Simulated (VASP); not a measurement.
# LiMg (R-3m) in VASP: single point with PBEsol

Aim: the single point of LiMg with PBEsol.

Everything below comes from runs of VASP 6.6.1. Logs are shortened: lines on timing, memory, paths and dates and some standing lists are left out, and cuts for length are marked.

### 1 The cell of the first run

Symmetry: R-3m, No. 166, trigonal system. The conventional cell has a = 2.629 Å, b = 2.629 Å, c = 11.591 Å, α = 90.00°, β = 90.00°, γ = 120.00°. Li (site symmetry -3m) has 6 Mg at 2.46 Å and 6 Li at 2.63 Å within 3.2 Å. Within 3.2 Å of Mg (site symmetry -3m) lie 6 Li at 2.46 Å and 6 Mg at 2.63 Å.

### 2 Single point, PBEsol

Contents of INCAR:

```
PREC = Accurate ; ENCUT = 880
EDIFF = 1E-6 ; ISMEAR = -1
SIGMA = 0.05 ; LREAL = False
LASPH = True ; NELM = 120
ALGO = Normal ; ISIF = 2
LWAVE = False ; LCHARG = False
GGA = PS ; NBANDS = 14
GGA_COMPAT = False
```

Contents of KPOINTS:

```
Automatic mesh
0
Gamma
  14 14 14
```

Contents of POSCAR:

```
LiMg
1.0
    1.3146195499      0.7589959510      3.8636274461
   -1.3146195499      0.7589959510      3.8636274461
    0.0000000000     -1.5179919020      3.8636274461
Li Mg
1 1
Direct
    0.0000000000      0.0000000000      0.0000000000
    0.5000000000      0.5000000000      0.5000000000
```

Potentials or basis: VASP PAW PBE potentials, release 64 (Li_sv, Mg_sv).

Launch:

```bash
cat potpaw_PBE.64/Li_sv/POTCAR potpaw_PBE.64/Mg_sv/POTCAR > POTCAR
mpirun -np 1 vasp_std > vasp.out
```

OUTCAR:

```text
PREC = Accurate
   ENCUT = 880
   EDIFF = 1E-6
   ISMEAR = -1
   LREAL = False
   LASPH = True
   NELM = 120
   ISIF = 2
   GGA = PS

 ion  position               nearest neighbor table
   1  0.000  0.000  0.000-
   2  0.500  0.500  0.500-

  LATTYP: Found a trigonal (rhomboedric) cell.
 ALAT       =     4.1511343578
 COS(alpha) =     0.7994158612

  Lattice vectors:

 A1 = (   1.3146195499,   0.7589959510,   3.8636274461)
 A2 = (  -1.3146195499,   0.7589959510,   3.8636274461)
 A3 = (   0.0000000000,  -1.5179919020,   3.8636274461)

Analysis of symmetry for initial positions (statically):
=====================================================================
 Subroutine PRICEL returns:
 Original cell was already a primitive cell.

 Routine SETGRP: Setting up the symmetry group for a
 trigonal (rhombohedral) supercell.

 Subroutine GETGRP returns: Found 12 space group operations
 (whereof 12 operations were pure point group operations)
 out of a pool of 12 trial point group operations.

The static configuration has the point symmetry D_3d.

Analysis of symmetry for dynamics (positions and initial velocities):
=====================================================================
 Subroutine PRICEL returns:
 Original cell was already a primitive cell.

 Routine SETGRP: Setting up the symmetry group for a
 trigonal (rhombohedral) supercell.

 Subroutine GETGRP returns: Found 12 space group operations
 (whereof 12 operations were pure point group operations)
 out of a pool of 12 trial point group operations.

The dynamic configuration has the point symmetry D_3d.

 Subroutine INISYM returns: Found 12 space group operations
 (whereof 12 operations are pure point group operations),
 and found     1 'primitive' translations

----------------------------------------------------------------------------------------

                                     Primitive cell

  volume of cell :      23.1306

  direct lattice vectors                    reciprocal lattice vectors
     1.314619550  0.758995951  3.863627446     0.380338175  0.219588348  0.086274709
    -1.314619550  0.758995951  3.863627446    -0.380338175  0.219588348  0.086274709
     0.000000000 -1.517991902  3.863627446     0.000000000 -0.439176695  0.086274709

  length of vectors
     4.151134358  4.151134358  4.151134358     0.447570659  0.447570659  0.447570659

  position of ions in fractional coordinates (direct lattice)
     0.000000000  0.000000000  0.000000000
     0.500000000  0.500000000  0.500000000

  ion indices of the primitive-cell ions
   primitive index   ion index
                 1           1
                 2           2

----------------------------------------------------------------------------------------

 KPOINTS: Automatic mesh

Automatic generation of k-mesh.
 Grid dimensions read from file:
 generate k-points for:   14   14   14

 Generating k-lattice:

  Cartesian coordinates                     Fractional coordinates (reciprocal lattice)
     0.027167012  0.015684882  0.006162479     0.071428571 -0.000000000 -0.000000000
    -0.027167012  0.015684882  0.006162479    -0.000000000  0.071428571 -0.000000000
     0.000000000 -0.031369764  0.006162479    -0.000000000 -0.000000000  0.071428571

  Length of vectors
     0.031969333  0.031969333  0.031969333

  Shift w.r.t. Gamma in fractional coordinates (k-lattice)
     0.000000000  0.000000000  0.000000000

 Subroutine IBZKPT returns following result:
 ===========================================

 Found    288 irreducible k-points:

 Following reciprocal coordinates:
            Coordinates               Weight
  0.000000  0.000000  0.000000      1.000000
  0.071429  0.000000 -0.000000      6.000000
  0.142857 -0.000000 -0.000000      6.000000
  0.214286 -0.000000  0.000000      6.000000
  0.285714  0.000000  0.000000      6.000000
  0.357143  0.000000  0.000000      6.000000
[... 16 lines left out ...]
  0.214286  0.142857 -0.000000     12.000000
  0.285714  0.142857  0.000000     12.000000
 [... further k-points ...]
   k-points           NKPTS =    288   k-points in BZ     NKDIM =    288   number of bands    NBANDS=     14
   number of dos      NEDOS =    301   number of ions     NIONS =      2
   total plane-waves  NPLWV =  64000
   dimension x,y,z NGX =    40 NGY =   40 NGZ =   40
   dimension x,y,z NGXF=    80 NGYF=   80 NGZF=   80
   ions per type =               1   1
   NGX,Y,Z   is equivalent  to a cutoff of  16.02, 16.02, 16.02 a.u.
   NGXF,Y,Z  is equivalent  to a cutoff of  32.04, 32.04, 32.04 a.u.
 SYSTEM =  unknown system
   PREC   = accura    normal or accurate (medium, high low for compatibility)
   ISTART =      0    job   : 0-new  1-cont  2-samecut
   ICHARG =      2    charge: 1-file 2-atom 10-const
   ISPIN  =      1    spin polarized calculation?
   LNONCOLLINEAR =      F non collinear calculations
   LSORBIT =      F    spin-orbit coupling
   LASPH  =      T    aspherical Exc in radial PAW
   ENCUT  =  880.0 eV  64.68 Ry    8.04 a.u.  10.04 10.04 10.04*2*pi/ulx,y,z
   NELM   =    120;   NELMIN=  2; NELMDL= -5     # of ELM steps
   EDIFF  = 0.1E-05   stopping-criterion for ELM
   LREAL  =      F    real-space projection
   EDIFFG = 0.1E-04   stopping-criterion for IOM
   NSW    =      0    number of steps for IOM
   IBRION =     -1    ionic relax: 0-MD 1-quasi-New 2-CG
   NFREE  =      0    steps in history (QN), initial steepest desc. (CG)
   ISIF   =      2    stress and relaxation
   ISYM   =      2    0-nonsym 1-usesym 2-fastsym
   POTIM  = 0.5000    time-step for ionic-motion
   TEBEG  =    0.0;   TEEND  =   0.0 temperature during run
   PSTRESS=    0.0 pullay stress
   NELECT =      13.0000    total number of electrons
   NUPDOWN=      -1.0000    fix difference up-down
   EMIN   =  10.00;   EMAX   =-10.00  energy-range for DOS
   EFERMI =   0.00;   METHOD = LEGACY
   ISMEAR =    -1;   SIGMA  =   0.05  broadening in eV -4-tet -1-fermi 0-gaus
   EFERMI_NEDOS =   21; number of points for ismear=-14 and -15
   IALGO  =     38    algorithm
   IMIX   =      4    mixing-type and parameters
     AMIX     =   0.40;   BMIX     =  1.00
     AMIX_MAG =   1.60;   BMIX_MAG =  1.00
  volume/ion in A,a.u.               =      11.57        78.05
  Fermi-wavevector in a.u.,A,eV,Ry     =   1.351016  2.553051 24.833968  1.825245
  Thomas-Fermi vector in A             =   2.478473
   LORBIT       =      0    0 simple, 1 ext, 2 COOP (PROOUT), +10 PAW based schemes
   GGA     = PS    functional components
   LHFCALC =     F    Hartree Fock is set to
   AEXX    =    0.0000 exact exchange contribution
   IVDW    =     0    specifies the selected vdW correction
   LEPSILON=     F    determine dielectric tensor
   LRPA    =     F    only Hartree local field effects (RPA)
 non-spin polarized calculation
  energy-cutoff  :      880.00
  volume of cell :       23.13
 maximum number of plane-waves:      1390
   NGX = 21   NGY = 21   NGZ = 21

 number of electron      13.0000002 magnetization

 Free energy of the ion-electron system (eV)
  ---------------------------------------------------
  ext. energy  EPLUGINS =         0.00000000
  ---------------------------------------------------
  free energy    TOTEN  =        -2.18886300 eV

  energy without entropy =       -2.18363922  energy(sigma->0) =       -2.18625111

 E-fermi :   4.5414     XC(G=0): -10.1064

 val. band max:        4.5392743568   @ k =   0.5000   0.3571   0.0714
 cond. band min:       4.5426484606   @ k =   0.2857   0.2857   0.0000
 fundamental gap:      0.0033741039
 Fermi energy:         4.5413956692

 k-point     1 :       0.0000    0.0000    0.0000
  band No.  band energies     occupation
      1     -70.3706      2.00000
      2     -40.4866      2.00000
      3     -37.3187      2.00000
      4     -37.2166      2.00000
      5     -37.2166      2.00000
      6      -2.9022      2.00000
      7       4.1157      1.99960
      8       7.8601      0.00000
      9      21.1068      0.00000
     10      21.1068      0.00000
     11      21.3856      0.00000
     12      21.3856      0.00000
     13      23.7419      0.00000
     14      25.2114      0.00000

 k-point     2 :       0.0714    0.0000   -0.0000
  band No.  band energies     occupation
      1     -70.3691      2.00000
      2     -40.4831      2.00000
      3     -37.3172      2.00000
      4     -37.2266      2.00000
      5     -37.2189      2.00000
      6      -2.7688      2.00000
      7       4.2111      1.99730
      8       7.9459      0.00000
      9      18.8442      0.00000
     10      20.2181      0.00000
     11      21.0918      0.00000
     12      21.5773      0.00000
     13      24.0311      0.00000
     14      25.5184      0.00000

 k-point     3 :       0.1429   -0.0000   -0.0000
  band No.  band energies     occupation
      1     -70.3651      2.00000
      2     -40.4733      2.00000
      3     -37.3128      2.00000
      4     -37.2544      2.00000
      5     -37.2254      2.00000
      6      -2.3710      2.00000
      7       4.4913      1.46256
      8       8.1860      0.00000
      9      16.0755      0.00000
     10      19.0934      0.00000
     11      19.2566      0.00000
     12      20.9952      0.00000
     13      23.3721      0.00000
     14      24.5941      0.00000

 k-point     4 :       0.2143   -0.0000    0.0000
  band No.  band energies     occupation
      1     -70.3593      2.00000
      2     -40.4590      2.00000
      3     -37.3065      2.00000
      4     -37.2945      2.00000
      5     -37.2347      2.00000
      6      -1.7157      2.00000
      7       4.9372      0.00073
      8       8.4771      0.00000
      9      13.6368      0.00000
     10      17.0441      0.00000
     11      18.0646      0.00000
     12      20.1849      0.00000
     13      22.6979      0.00000
     14      23.6203      0.00000

 k-point     5 :       0.2857    0.0000    0.0000
  band No.  band energies     occupation
      1     -70.3528      2.00000
      2     -40.4431      2.00000
      3     -37.3387      2.00000
      4     -37.2995      2.00000
      5     -37.2449      2.00000
      6      -0.8136      2.00000
      7       5.4989      0.00000
      8       8.3783      0.00000
      9      12.0754      0.00000
     10      14.9752      0.00000
     11      17.2137      0.00000
[... 276 lines left out ...]
 k-point    22 :       0.1429    0.1429   -0.0000
  band No.  band energies     occupation
      1     -70.3651      2.00000
      2     -40.4735      2.00000
      3     -37.3125      2.00000
      4     -37.2545      2.00000
      5     -37.2254      2.00000
      6      -2.3336      2.00000
      7       4.1595      1.99904
      8       8.6640      0.00000
      9      16.4903      0.00000
     10      18.1923      0.00000
     11      18.3898      0.00000
     12      22.5267      0.00000
     13      23.0214      0.00000
     14      25.7509      0.00000

 k-point    23 :       0.2143    0.1429   -0.0000
  band No.  band energies     occupation
      1     -70.3614      2.00000
      2     -40.4646      2.00000
      3     -37.3085      2.00000
      4     -37.2782      2.00000
      5     -37.2326      2.00000
      6      -1.9185      2.00000
      7       4.2931      1.98616
      8       9.0985      0.00000
      9      14.7712      0.00000
     10      16.6487      0.00000
     11      17.7975      0.00000
     12      21.3090      0.00000
     13      23.2978      0.00000
     14      26.1109      0.00000

 k-point    24 :       0.2857    0.1429    0.0000
  band No.  band energies     occupation
      1     -70.3562      2.00000
      2     -40.4516      2.00000
      3     -37.3103      2.00000
      4     -37.3028      2.00000
      5     -37.2450      2.00000
      6      -1.2445      2.00000
      7       4.6065      0.42768
      8       9.5282      0.00000
      9      12.8372      0.00000
     10      15.0770      0.00000
     11      17.2637      0.00000
     12      19.2888      0.00000
     13      23.9480      0.00000
     14      25.3658      0.00000

 [... further k-points ...]

------------------------ aborting loop because EDIFF is reached ----------------------------------------

  FORCE on cell =-STRESS in cart. coord.  units (eV):
  Direction    XX          YY          ZZ          XY          YZ          ZX
  --------------------------------------------------------------------------------------
  -------------------------------------------------------------------------------------
  Total        6.1077207      6.1077207      6.1400434      0.0000000     -0.0000000      0.0000000
  in kB      423.0617041    423.0617041    425.3005909      0.0000000     -0.0000000      0.0000000
  external PRESSURE =     423.8079997 kB  Pullay stress =       0.0000000 kB

 VOLUME and BASIS-vectors are now :
 -----------------------------------------------------------------------------
  energy-cutoff  :      880.00
  volume of cell :       23.13
      direct lattice vectors                 reciprocal lattice vectors
     1.314619550  0.758995951  3.863627446     0.380338175  0.219588348  0.086274709
    -1.314619550  0.758995951  3.863627446    -0.380338175  0.219588348  0.086274709
     0.000000000 -1.517991902  3.863627446     0.000000000 -0.439176695  0.086274709

 POSITION                                       TOTAL-FORCE (eV/Angst)
 -----------------------------------------------------------------------------------
      0.00000      0.00000      0.00000        -0.000000      0.000000      0.000000
      0.00000      0.00000      5.79544         0.000000     -0.000000     -0.000000
 -----------------------------------------------------------------------------------
    total drift:                               -0.000000      0.000000      0.000000

  FREE ENERGIE OF THE ION-ELECTRON SYSTEM (eV)
  ---------------------------------------------------
  free  energy   TOTEN  =        -2.1888629992 eV

  energy  without entropy=       -2.1836392171  energy(sigma->0) =       -2.18625111
```

Run time: 4.1 min. Hardware: 1 thread of Intel Xeon Platinum 8259CL at 2.50GHz (Skylake/Cascade Lake), shared host; peak memory 0.36 GiB.

What came out:

```yaml
Free_energy: -2.1889 eV
Pressure: 42.4 GPa
Band_gap_on_the_k_mesh: zero (an odd number of electrons rules out a gap without spin polarisation)
```

Caveat: the cell stands under pressure; the PAW data sets were made with another functional, which shifts forces and pressure a little.
